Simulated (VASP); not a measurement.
# Gap, carriers and strain in CSO (Cm), part 9 of 11

Wanted: where the band edges of CSO lie, how heavy the carriers are and how strain moves the gap. The start is a computed cell from the Materials Project.

VASP 6.6.1, plane waves and PAW; the level of theory is named at each step.

So far. Step 16 (Bands of the strained cell, strain along x 0.5 %): The run ends at a pressure of -0.11 GPa, with forces up to 0.0014 eV/Å. Step 18 (Bands of the strained cell): The path shows an indirect gap of 4.90 eV (valence top at M, conduction bottom between Γ and Y). The least direct gap is 4.98 eV.

## 20. Bands of the strained cell

Level of this step: PBEsol; plane waves and PAW (C, S, O) (VASP).

INCAR reads:

```
SYSTEM = CSO
PREC = Accurate
ENCUT = 520
EDIFF = 1E-06
NELM = 100
ISMEAR = 0
SIGMA = 0.02
LREAL = .FALSE.
ALGO = Normal
GGA = PS
NBANDS = 21
LORBIT = 11
LWAVE = .FALSE.
LCHARG = .FALSE.
KPAR = 4
ISIF = 2
```

POSCAR reads:

```
CSO
1.0
    2.6007160000     -3.6460003050      0.0000000000
    2.6007160000      3.6460003050      0.0000000000
   -0.9309900000      0.0000000000      4.1416230000
C S O
1 1 1
Direct
    0.5803366531      0.5803366531      0.2484112823
    0.3135849170      0.3135849170      0.9962117265
    0.7818894299      0.7818894299      0.4386559912
```

KPOINTS reads:

```
Automatic mesh
0
Gamma
8 8 8
0 0 0
```

KPOINTS_OPT reads:

```
Line mode
16
Line-mode
Reciprocal
  0.00000000   0.00000000   0.00000000 GAMMA
  0.37720157   0.37720157  -0.54553492 Y

  0.37720157   0.37720157  -0.54553492 Y
  0.43514667   0.43514667  -0.47678416 F

  0.43514667   0.43514667  -0.47678416 F
  0.31925647   0.31925647   0.38571433 H

  0.31925647   0.31925647   0.38571433 H
  0.00000000   0.00000000   0.50000000 Z

  0.00000000   0.00000000   0.50000000 Z
  0.50000000  -0.50000000   0.50000000 I

  0.50000000  -0.50000000   0.50000000 I
  0.56485333  -0.43514667   0.47678416 F1

  0.68074353  -0.31925647  -0.38571433 H1
  0.62279843  -0.37720157  -0.45446508 Y1

  0.62279843  -0.37720157  -0.45446508 Y1
  0.50000000  -0.50000000   0.00000000 X

  0.50000000  -0.50000000   0.00000000 X
  0.00000000   0.00000000   0.00000000 GAMMA

  0.00000000   0.00000000   0.00000000 GAMMA
  0.50000000   0.00000000  -0.50000000 N

  0.50000000   0.00000000   0.00000000 M
  0.00000000   0.00000000   0.00000000 GAMMA
```

PAW data sets: C, S and O (PBE family, release 64).

Started as:

```console
$ mpirun -np 4 vasp_std
```

The log of the run:

```text
[... set-up lines as in an earlier step ...]
 entering main loop
       N       E                     dE             d eps       ncg     rms          rms(c)
DAV:   1     0.718361943169E+02    0.71836E+02   -0.66217E+03  6300   0.631E+02
DAV:   2    -0.161900115313E+02   -0.88026E+02   -0.82894E+02  8191   0.155E+02
DAV:   3    -0.217318416438E+02   -0.55418E+01   -0.54837E+01  7781   0.384E+01
DAV:   4    -0.217831998223E+02   -0.51358E-01   -0.51337E-01  7895   0.438E+00
[...]
DAV:  12    -0.205708627401E+02   -0.62506E-04   -0.35399E-05  7253   0.342E-02    0.117E-02
DAV:  13    -0.205708714741E+02   -0.87340E-05   -0.73028E-06  8072   0.141E-02    0.716E-03
DAV:  14    -0.205708720251E+02   -0.55099E-06   -0.33603E-07  6310   0.397E-03
   1 F= -.20570872E+02 E0= -.20570872E+02  d E =-.411904E-16
 Start KPOINTS_OPT (optional k-point list driver)
k-point batch [1-150\176]
       N       E                     dE             ncg
DAV:   1    -0.978752257050E+04   -0.75017E+05     6300
DAV:   2    -0.221944845062E+05   -0.12407E+05     8219
DAV:   3    -0.229898783890E+05   -0.79539E+03     7807
DAV:   4    -0.229969903379E+05   -0.71119E+01     7804
DAV:   5    -0.229970843974E+05   -0.94060E-01     7947
DAV:   6    -0.229970862476E+05   -0.18502E-02     8022
DAV:   7    -0.229970862915E+05   -0.43904E-04     7957
DAV:   8    -0.229970862925E+05   -0.96252E-06     4959
k-point batch [151-176\176]
       N       E                     dE             ncg
DAV:   1     0.539597525358E+05   -0.87583E+04     1092
DAV:   2     0.516766789415E+05   -0.22831E+04     1433
DAV:   3     0.515211933437E+05   -0.15549E+03     1355
DAV:   4     0.515197115132E+05   -0.14818E+01     1306
DAV:   5     0.515196924377E+05   -0.19076E-01     1380
DAV:   6     0.515196920777E+05   -0.35999E-03     1402
DAV:   7     0.515196920695E+05   -0.82204E-05     1404
DAV:   8     0.515196920693E+05   -0.17710E-06      895
```

It took 39 s on 4 MPI ranks of Intel Xeon 6975P-C (Granite Rapids), shared host; peak memory 1.8 GiB; 2 min of CPU time.

OUTCAR, selected parts (step 20):

```text
  Total        0.0282282     -0.1113079     -0.0575007      0.0000000      0.0000000     -0.0202514
  in kB        0.5758165     -2.2705263     -1.1729345      0.0000000      0.0000000     -0.4131009
  external PRESSURE =      -0.9558815 kB  Pullay stress =       0.0000000 kB

 POSITION                                       TOTAL-FORCE (eV/Angst)
 -----------------------------------------------------------------------------------
      2.78731      0.00000      1.02883        -0.001444      0.000000     -0.000307
      0.70363      0.00000      4.12593         0.001161      0.000000     -0.000680
      3.65856      0.00000      1.81675         0.000283      0.000000      0.000987
 -----------------------------------------------------------------------------------
    total drift:                               -0.000543     -0.000000     -0.000563

  FREE ENERGIE OF THE ION-ELECTRON SYSTEM (eV)
  ---------------------------------------------------
  free  energy   TOTEN  =       -20.5708720251 eV

  energy  without entropy=      -20.5708720251  energy(sigma->0) =      -20.57087203

[... 2 parts as in an earlier step ...]

[... 1 further part left out ...]
[key lines of the parts left out:]
E-fermi :  -2.7283
```

Electronic bands along the path, in eV, zero at the valence-band top; v1 is the highest filled band, c1 the lowest empty one:

```
          point     v4     v3     v2     v1    c1    c2    c3    c4
              Γ  -4.12  -3.93  -0.16  -0.05  4.97  5.02  5.61  8.52
0.47 of the way  -4.24  -4.01  -0.16  -0.10  5.03  5.15  6.96  8.39
              Y  -4.40  -4.17  -0.31  -0.28  5.33  5.48  7.41  9.16
0.47 of the way  -4.40  -4.28  -0.37  -0.36  5.45  5.61  7.59  9.15
              F  -4.41  -4.36  -0.43  -0.42  5.57  5.72  7.78  9.15
0.53 of the way  -4.35  -4.12  -0.27  -0.12  5.07  5.43  7.64  9.06
              H  -4.38  -4.03  -0.19  -0.11  5.13  5.25  7.21  9.20
0.53 of the way  -4.26  -4.23  -0.21  -0.05  5.15  5.43  7.69  8.56
              Z  -4.23  -4.17  -0.48  -0.01  5.24  5.67  7.94  8.53
0.47 of the way  -4.29  -4.28  -0.48  -0.20  5.41  5.75  8.12  8.63
              I  -4.42  -4.34  -0.50  -0.44  5.62  5.79  7.85  9.11
0.47 of the way  -4.42  -4.35  -0.48  -0.44  5.61  5.77  7.83  9.12
             F1  -4.41  -4.36  -0.43  -0.42  5.57  5.72  7.78  9.15
     jump to H1  -4.38  -4.03  -0.19  -0.11  5.13  5.25  7.21  9.20
0.47 of the way  -4.39  -4.07  -0.24  -0.18  5.20  5.34  7.26  9.17
             Y1  -4.40  -4.17  -0.31  -0.28  5.33  5.48  7.41  9.16
0.47 of the way  -4.32  -4.02  -0.26  -0.24  5.19  5.25  7.31  9.45
              X  -4.16  -3.96  -0.20  -0.17  4.95  5.23  7.10  9.15
0.53 of the way  -4.13  -3.94  -0.17  -0.14  4.97  5.03  6.58  8.44
              Γ  -4.12  -3.93  -0.16  -0.05  4.97  5.02  5.61  8.52
0.47 of the way  -4.22  -3.95  -0.18  -0.09  4.99  5.07  6.75  8.36
              N  -4.27  -4.04  -0.15  -0.05  5.03  5.29  7.18  8.62
      jump to M  -4.28  -4.15  -0.38   0.00  5.14  5.49  7.95  8.64
0.47 of the way  -4.21  -4.11  -0.25  -0.06  5.05  5.25  6.63  8.58
              Γ  -4.12  -3.93  -0.16  -0.05  4.97  5.02  5.61  8.52
```

Of the projections kept (C, S, O), the largest for each band there; the rest of the weight can lie on other orbitals:

```csv
point,v4,v3,v2,v1,c1,c2,c3,c4
Γ,O 0.64,S 0.47,S 0.72,S 0.70,C 0.42,C 0.47,S 0.66,C 0.47
Y,O 0.61,S 0.49,S 0.66,S 0.64,C 0.51,C 0.54,S 0.48,S 0.41
F,O 0.61,O 0.39,S 0.65,S 0.66,C 0.48,C 0.49,S 0.48,C 0.58
H,O 0.61,S 0.47,S 0.66,S 0.63,C 0.55,C 0.58,S 0.49,S 0.55
Z,O 0.45,O 0.63,S 0.67,S 0.70,C 0.47,C 0.47,S 0.61,C 0.46
I,O 0.61,O 0.45,S 0.66,S 0.66,C 0.48,C 0.47,S 0.48,C 0.66
```

The path shows an indirect gap of 4.91 eV (valence top at M, conduction bottom between Γ and Y). The least direct gap is 4.98 eV.

## 21. Strained cell, atoms relaxed

Edit INCAR of step 20 so:

```diff
@@ -10,3 +10,3 @@
 GGA = PS
-NBANDS = 21
+NBANDS = 14
 LORBIT = 11
@@ -15,2 +15,5 @@
 KPAR = 4
+IBRION = 2
+NSW = 30
 ISIF = 2
+EDIFFG = -0.003
```

POSCAR reads:

```
CSO
1.0
    2.6007160000     -3.6278610000      0.0000000000
    2.6007160000      3.6278610000      0.0000000000
   -0.9309900000      0.0000000000      4.1209148850
C S O
1 1 1
Direct
    0.5803402995      0.5803402995      0.2484106748
    0.3135718326      0.3135718326      0.9962053842
    0.7818988679      0.7818988679      0.4386629410
```

KPOINTS is that of step 20.

Started as:

```console
$ mpirun -np 4 vasp_std
```

The log of the run:

```text
[... set-up lines as in an earlier step ...]
 entering main loop
       N       E                     dE             d eps       ncg     rms          rms(c)
DAV:   1     0.864326592188E+02    0.86433E+02   -0.70681E+03  4200   0.949E+02
DAV:   2    -0.142614799037E+02   -0.10069E+03   -0.94648E+02  5924   0.205E+02
DAV:   3    -0.217164285862E+02   -0.74549E+01   -0.74106E+01  5034   0.617E+01
DAV:   4    -0.217990540148E+02   -0.82625E-01   -0.82593E-01  5214   0.780E+00
[...]
DAV:  12    -0.205705746002E+02   -0.61546E-04   -0.41070E-05  4788   0.527E-02    0.979E-03
DAV:  13    -0.205705848156E+02   -0.10215E-04   -0.89859E-06  5250   0.211E-02    0.399E-03
DAV:  14    -0.205705851577E+02   -0.34212E-06   -0.23498E-07  3930   0.505E-03
   1 F= -.20570585E+02 E0= -.20570585E+02  d E =-.205706E+02
[...]
2 F= -.20561030E+02 E0= -.20561030E+02  d E =0.955509E-02
[...]
3 F= -.20571068E+02 E0= -.20571068E+02  d E =-.482691E-03
[...]
4 F= -.20569022E+02 E0= -.20569022E+02  d E =0.204548E-02
[...]
5 F= -.20571238E+02 E0= -.20571238E+02  d E =-.170437E-03
[...]
reached required accuracy - stopping structural energy minimisation
```

Elapsed: 46 s, on 4 MPI ranks; peak memory 1.2 GiB.

Parts of OUTCAR (step 21):

```text
  Total        0.0361692     -0.1115340     -0.0488131      0.0000000      0.0000000     -0.0137424
  in kB        0.7452159     -2.2980033     -1.0057270      0.0000000      0.0000000     -0.2831423
  external PRESSURE =      -0.8528382 kB  Pullay stress =       0.0000000 kB

 POSITION                                       TOTAL-FORCE (eV/Angst)
 -----------------------------------------------------------------------------------
      2.78751      0.00000      1.02386         0.000043      0.000000      0.001386
      0.70126      0.00000      4.10316         0.000337      0.000000     -0.001871
      3.66073      0.00000      1.80963        -0.000379      0.000000      0.000485
 -----------------------------------------------------------------------------------
    total drift:                               -0.000230      0.000000     -0.000431

  FREE ENERGIE OF THE ION-ELECTRON SYSTEM (eV)
  ---------------------------------------------------
  free  energy   TOTEN  =       -20.5712382864 eV

  energy  without entropy=      -20.5712382864  energy(sigma->0) =      -20.57123829

[... 2 parts as in an earlier step ...]

[... 2 further parts left out ...]
[key lines of the parts left out:]
E-fermi :  -2.6505
```

The relaxation ends 0.2 meV an atom lower, with a largest force of 0.0019 eV/Å.

## 22. Bands of the strained cell

Edit INCAR of step 21 so:

```diff
@@ -10,3 +10,3 @@
 GGA = PS
-NBANDS = 14
+NBANDS = 21
 LORBIT = 11
@@ -15,5 +15,2 @@
 KPAR = 4
-IBRION = 2
-NSW = 30
 ISIF = 2
-EDIFFG = -0.003
```

POSCAR reads:

```
CSO
1.0
    2.6007160000     -3.6278610000      0.0000000000
    2.6007160000      3.6278610000      0.0000000000
   -0.9309900000      0.0000000000      4.1209148850
C S O
1 1 1
Direct
    0.5803827962      0.5803827962      0.2484551024
    0.3130361041      0.3130361041      0.9956914203
    0.7823920997      0.7823920997      0.4391324773
```

KPOINTS is that of step 21.

KPOINTS_OPT reads:

```
Line mode
16
Line-mode
Reciprocal
  0.00000000   0.00000000   0.00000000 GAMMA
  0.37847676   0.37847676  -0.54599140 Y

  0.37847676   0.37847676  -0.54599140 Y
  0.43700569   0.43700569  -0.47744964 F

  0.43700569   0.43700569  -0.47744964 F
  0.31994784   0.31994784   0.38546683 H

  0.31994784   0.31994784   0.38546683 H
  0.00000000   0.00000000   0.50000000 Z

  0.00000000   0.00000000   0.50000000 Z
  0.50000000  -0.50000000   0.50000000 I

  0.50000000  -0.50000000   0.50000000 I
  0.56299431  -0.43700569   0.47744964 F1

  0.68005216  -0.31994784  -0.38546683 H1
  0.62152324  -0.37847676  -0.45400860 Y1

  0.62152324  -0.37847676  -0.45400860 Y1
  0.50000000  -0.50000000   0.00000000 X

  0.50000000  -0.50000000   0.00000000 X
  0.00000000   0.00000000   0.00000000 GAMMA

  0.00000000   0.00000000   0.00000000 GAMMA
  0.50000000   0.00000000  -0.50000000 N

  0.50000000   0.00000000   0.00000000 M
  0.00000000   0.00000000   0.00000000 GAMMA
```

Started as:

```console
$ mpirun -np 4 vasp_std
```

The log of the run:

```text
[... set-up lines as in an earlier step ...]
 entering main loop
       N       E                     dE             d eps       ncg     rms          rms(c)
DAV:   1     0.725677480928E+02    0.72568E+02   -0.66467E+03  6300   0.633E+02
DAV:   2    -0.161382963626E+02   -0.88706E+02   -0.83469E+02  8205   0.155E+02
DAV:   3    -0.217305590994E+02   -0.55923E+01   -0.55344E+01  7789   0.387E+01
DAV:   4    -0.217819090173E+02   -0.51350E-01   -0.51331E-01  7984   0.438E+00
[...]
DAV:  12    -0.205712290885E+02   -0.61177E-04   -0.34742E-05  7266   0.339E-02    0.117E-02
DAV:  13    -0.205712376659E+02   -0.85774E-05   -0.71768E-06  8058   0.140E-02    0.724E-03
DAV:  14    -0.205712382171E+02   -0.55119E-06   -0.34168E-07  6309   0.399E-03
   1 F= -.20571238E+02 E0= -.20571238E+02  d E =-.615880E-25
 Start KPOINTS_OPT (optional k-point list driver)
k-point batch [1-150\176]
       N       E                     dE             ncg
DAV:   1    -0.986018112738E+04   -0.76185E+05     6300
DAV:   2    -0.221170754729E+05   -0.12257E+05     8381
DAV:   3    -0.228866867483E+05   -0.76961E+03     7777
DAV:   4    -0.228935568407E+05   -0.68701E+01     7839
DAV:   5    -0.228936483459E+05   -0.91505E-01     7927
DAV:   6    -0.228936501391E+05   -0.17932E-02     8142
DAV:   7    -0.228936501814E+05   -0.42300E-04     7819
DAV:   8    -0.228936501823E+05   -0.92328E-06     5123
k-point batch [151-176\176]
       N       E                     dE             ncg
DAV:   1     0.536182351007E+05   -0.85620E+04     1092
DAV:   2     0.513848872154E+05   -0.22333E+04     1414
DAV:   3     0.512391767048E+05   -0.14571E+03     1332
DAV:   4     0.512378029607E+05   -0.13737E+01     1309
DAV:   5     0.512377850628E+05   -0.17898E-01     1402
DAV:   6     0.512377847228E+05   -0.34001E-03     1382
DAV:   7     0.512377847150E+05   -0.78278E-05     1412
DAV:   8     0.512377847148E+05   -0.16976E-06      871
```

The job ended after 38 s (4 MPI ranks; peak memory 1.8 GiB; 2 min of CPU time).

Parts of OUTCAR (step 22):

```text
  Total        0.0354638     -0.1099651     -0.0491562      0.0000000      0.0000000     -0.0157769
  in kB        0.7306825     -2.2656786     -1.0127961      0.0000000      0.0000000     -0.3250609
  external PRESSURE =      -0.8492641 kB  Pullay stress =       0.0000000 kB

 POSITION                                       TOTAL-FORCE (eV/Angst)
 -----------------------------------------------------------------------------------
      2.78751      0.00000      1.02386        -0.000736      0.000000      0.000658
      0.70126      0.00000      4.10316         0.001379      0.000000     -0.000912
      3.66073      0.00000      1.80963        -0.000643      0.000000      0.000254
 -----------------------------------------------------------------------------------
    total drift:                               -0.000496      0.000000     -0.000701

  FREE ENERGIE OF THE ION-ELECTRON SYSTEM (eV)
  ---------------------------------------------------
  free  energy   TOTEN  =       -20.5712382171 eV

  energy  without entropy=      -20.5712382171  energy(sigma->0) =      -20.57123822

[... 2 parts as in an earlier step ...]

[... 1 further part left out ...]
[key lines of the parts left out:]
E-fermi :  -2.6434
```

The run ends at a pressure of -0.08 GPa, with forces up to 0.0017 eV/Å.

## 23. Strained cell, atoms relaxed

Edit INCAR of step 22 so:

```diff
@@ -10,3 +10,3 @@
 GGA = PS
-NBANDS = 21
+NBANDS = 14
 LORBIT = 11
@@ -15,2 +15,5 @@
 KPAR = 4
+IBRION = 2
+NSW = 30
 ISIF = 2
+EDIFFG = -0.003
```

POSCAR reads:

```
CSO
1.0
    2.6007160000     -3.6278610000      0.0000000000
    2.6007160000      3.6278610000      0.0000000000
   -0.9309900000      0.0000000000      4.1623311150
C S O
1 1 1
Direct
    0.5803402995      0.5803402995      0.2484106748
    0.3135718326      0.3135718326      0.9962053842
    0.7818988679      0.7818988679      0.4386629410
```

KPOINTS is that of step 22.

Started as:

```console
$ mpirun -np 4 vasp_std
```

The log of the run:

```text
[... set-up lines as in an earlier step ...]
 entering main loop
       N       E                     dE             d eps       ncg     rms          rms(c)
DAV:   1     0.863699486930E+02    0.86370E+02   -0.70397E+03  4200   0.948E+02
DAV:   2    -0.140787466817E+02   -0.10045E+03   -0.94254E+02  5966   0.204E+02
DAV:   3    -0.216767416093E+02   -0.75980E+01   -0.75486E+01  5082   0.620E+01
DAV:   4    -0.217632470635E+02   -0.86505E-01   -0.86473E-01  5136   0.796E+00
[...]
DAV:  12    -0.205704423242E+02   -0.59800E-04   -0.39938E-05  4806   0.521E-02    0.106E-02
DAV:  13    -0.205704538882E+02   -0.11564E-04   -0.10264E-05  5196   0.225E-02    0.413E-03
DAV:  14    -0.205704541905E+02   -0.30234E-06   -0.22983E-07  3996   0.490E-03
   1 F= -.20570454E+02 E0= -.20570454E+02  d E =-.205705E+02
[...]
2 F= -.20560177E+02 E0= -.20560177E+02  d E =0.102768E-01
[...]
3 F= -.20570965E+02 E0= -.20570965E+02  d E =-.510964E-03
[...]
4 F= -.20568714E+02 E0= -.20568714E+02  d E =0.225089E-02
[...]
5 F= -.20571147E+02 E0= -.20571147E+02  d E =-.182337E-03
[...]
reached required accuracy - stopping structural energy minimisation
```

Run time: 48 s. Hardware: 4 MPI ranks; peak memory 1.3 GiB; 2.5 min of CPU time.

OUTCAR, selected parts (step 23):

```text
  Total        0.0176035     -0.1140975     -0.0671162      0.0000000      0.0000000     -0.0249752
  in kB        0.3590876     -2.3274296     -1.3690757      0.0000000      0.0000000     -0.5094587
  external PRESSURE =      -1.1124725 kB  Pullay stress =       0.0000000 kB

 POSITION                                       TOTAL-FORCE (eV/Angst)
 -----------------------------------------------------------------------------------
      2.78711      0.00000      1.03379        -0.000919      0.000000     -0.000142
      0.70600      0.00000      4.14871         0.000600      0.000000     -0.000964
      3.65639      0.00000      1.82386         0.000319      0.000000      0.001106
 -----------------------------------------------------------------------------------
    total drift:                               -0.000323      0.000000     -0.000227

  FREE ENERGIE OF THE ION-ELECTRON SYSTEM (eV)
  ---------------------------------------------------
  free  energy   TOTEN  =       -20.5711474907 eV

  energy  without entropy=      -20.5711474907  energy(sigma->0) =      -20.57114749

[... 2 parts as in an earlier step ...]

[... 2 further parts left out ...]
[key lines of the parts left out:]
E-fermi :  -2.7190
```

The relaxation ends 0.2 meV an atom lower, with a largest force of 0.0012 eV/Å.

(Continued in part 10 of 11.)

[Lines on the potential files, build, host, timing and source positions are cut from VASP's logs without a mark.]

[Logs are printed without paths, hosts, clocks, repeated set-up lines and the standing remarks that a program may print on its own settings, such as how far it seeks lower states.]

[Hosts, paths, dates, database ids (printed as entryN), source tags and the programs' standing remarks are cut or masked in the printed files.]

[In band tables of VASP the shares of atoms and orbitals are scaled to a sum of 1 inside the atoms' spheres.]

[Gaps and slopes under strain along one axis are those of the sampled path and mesh points; where strain splits equal valleys, another of them can be the edge.]
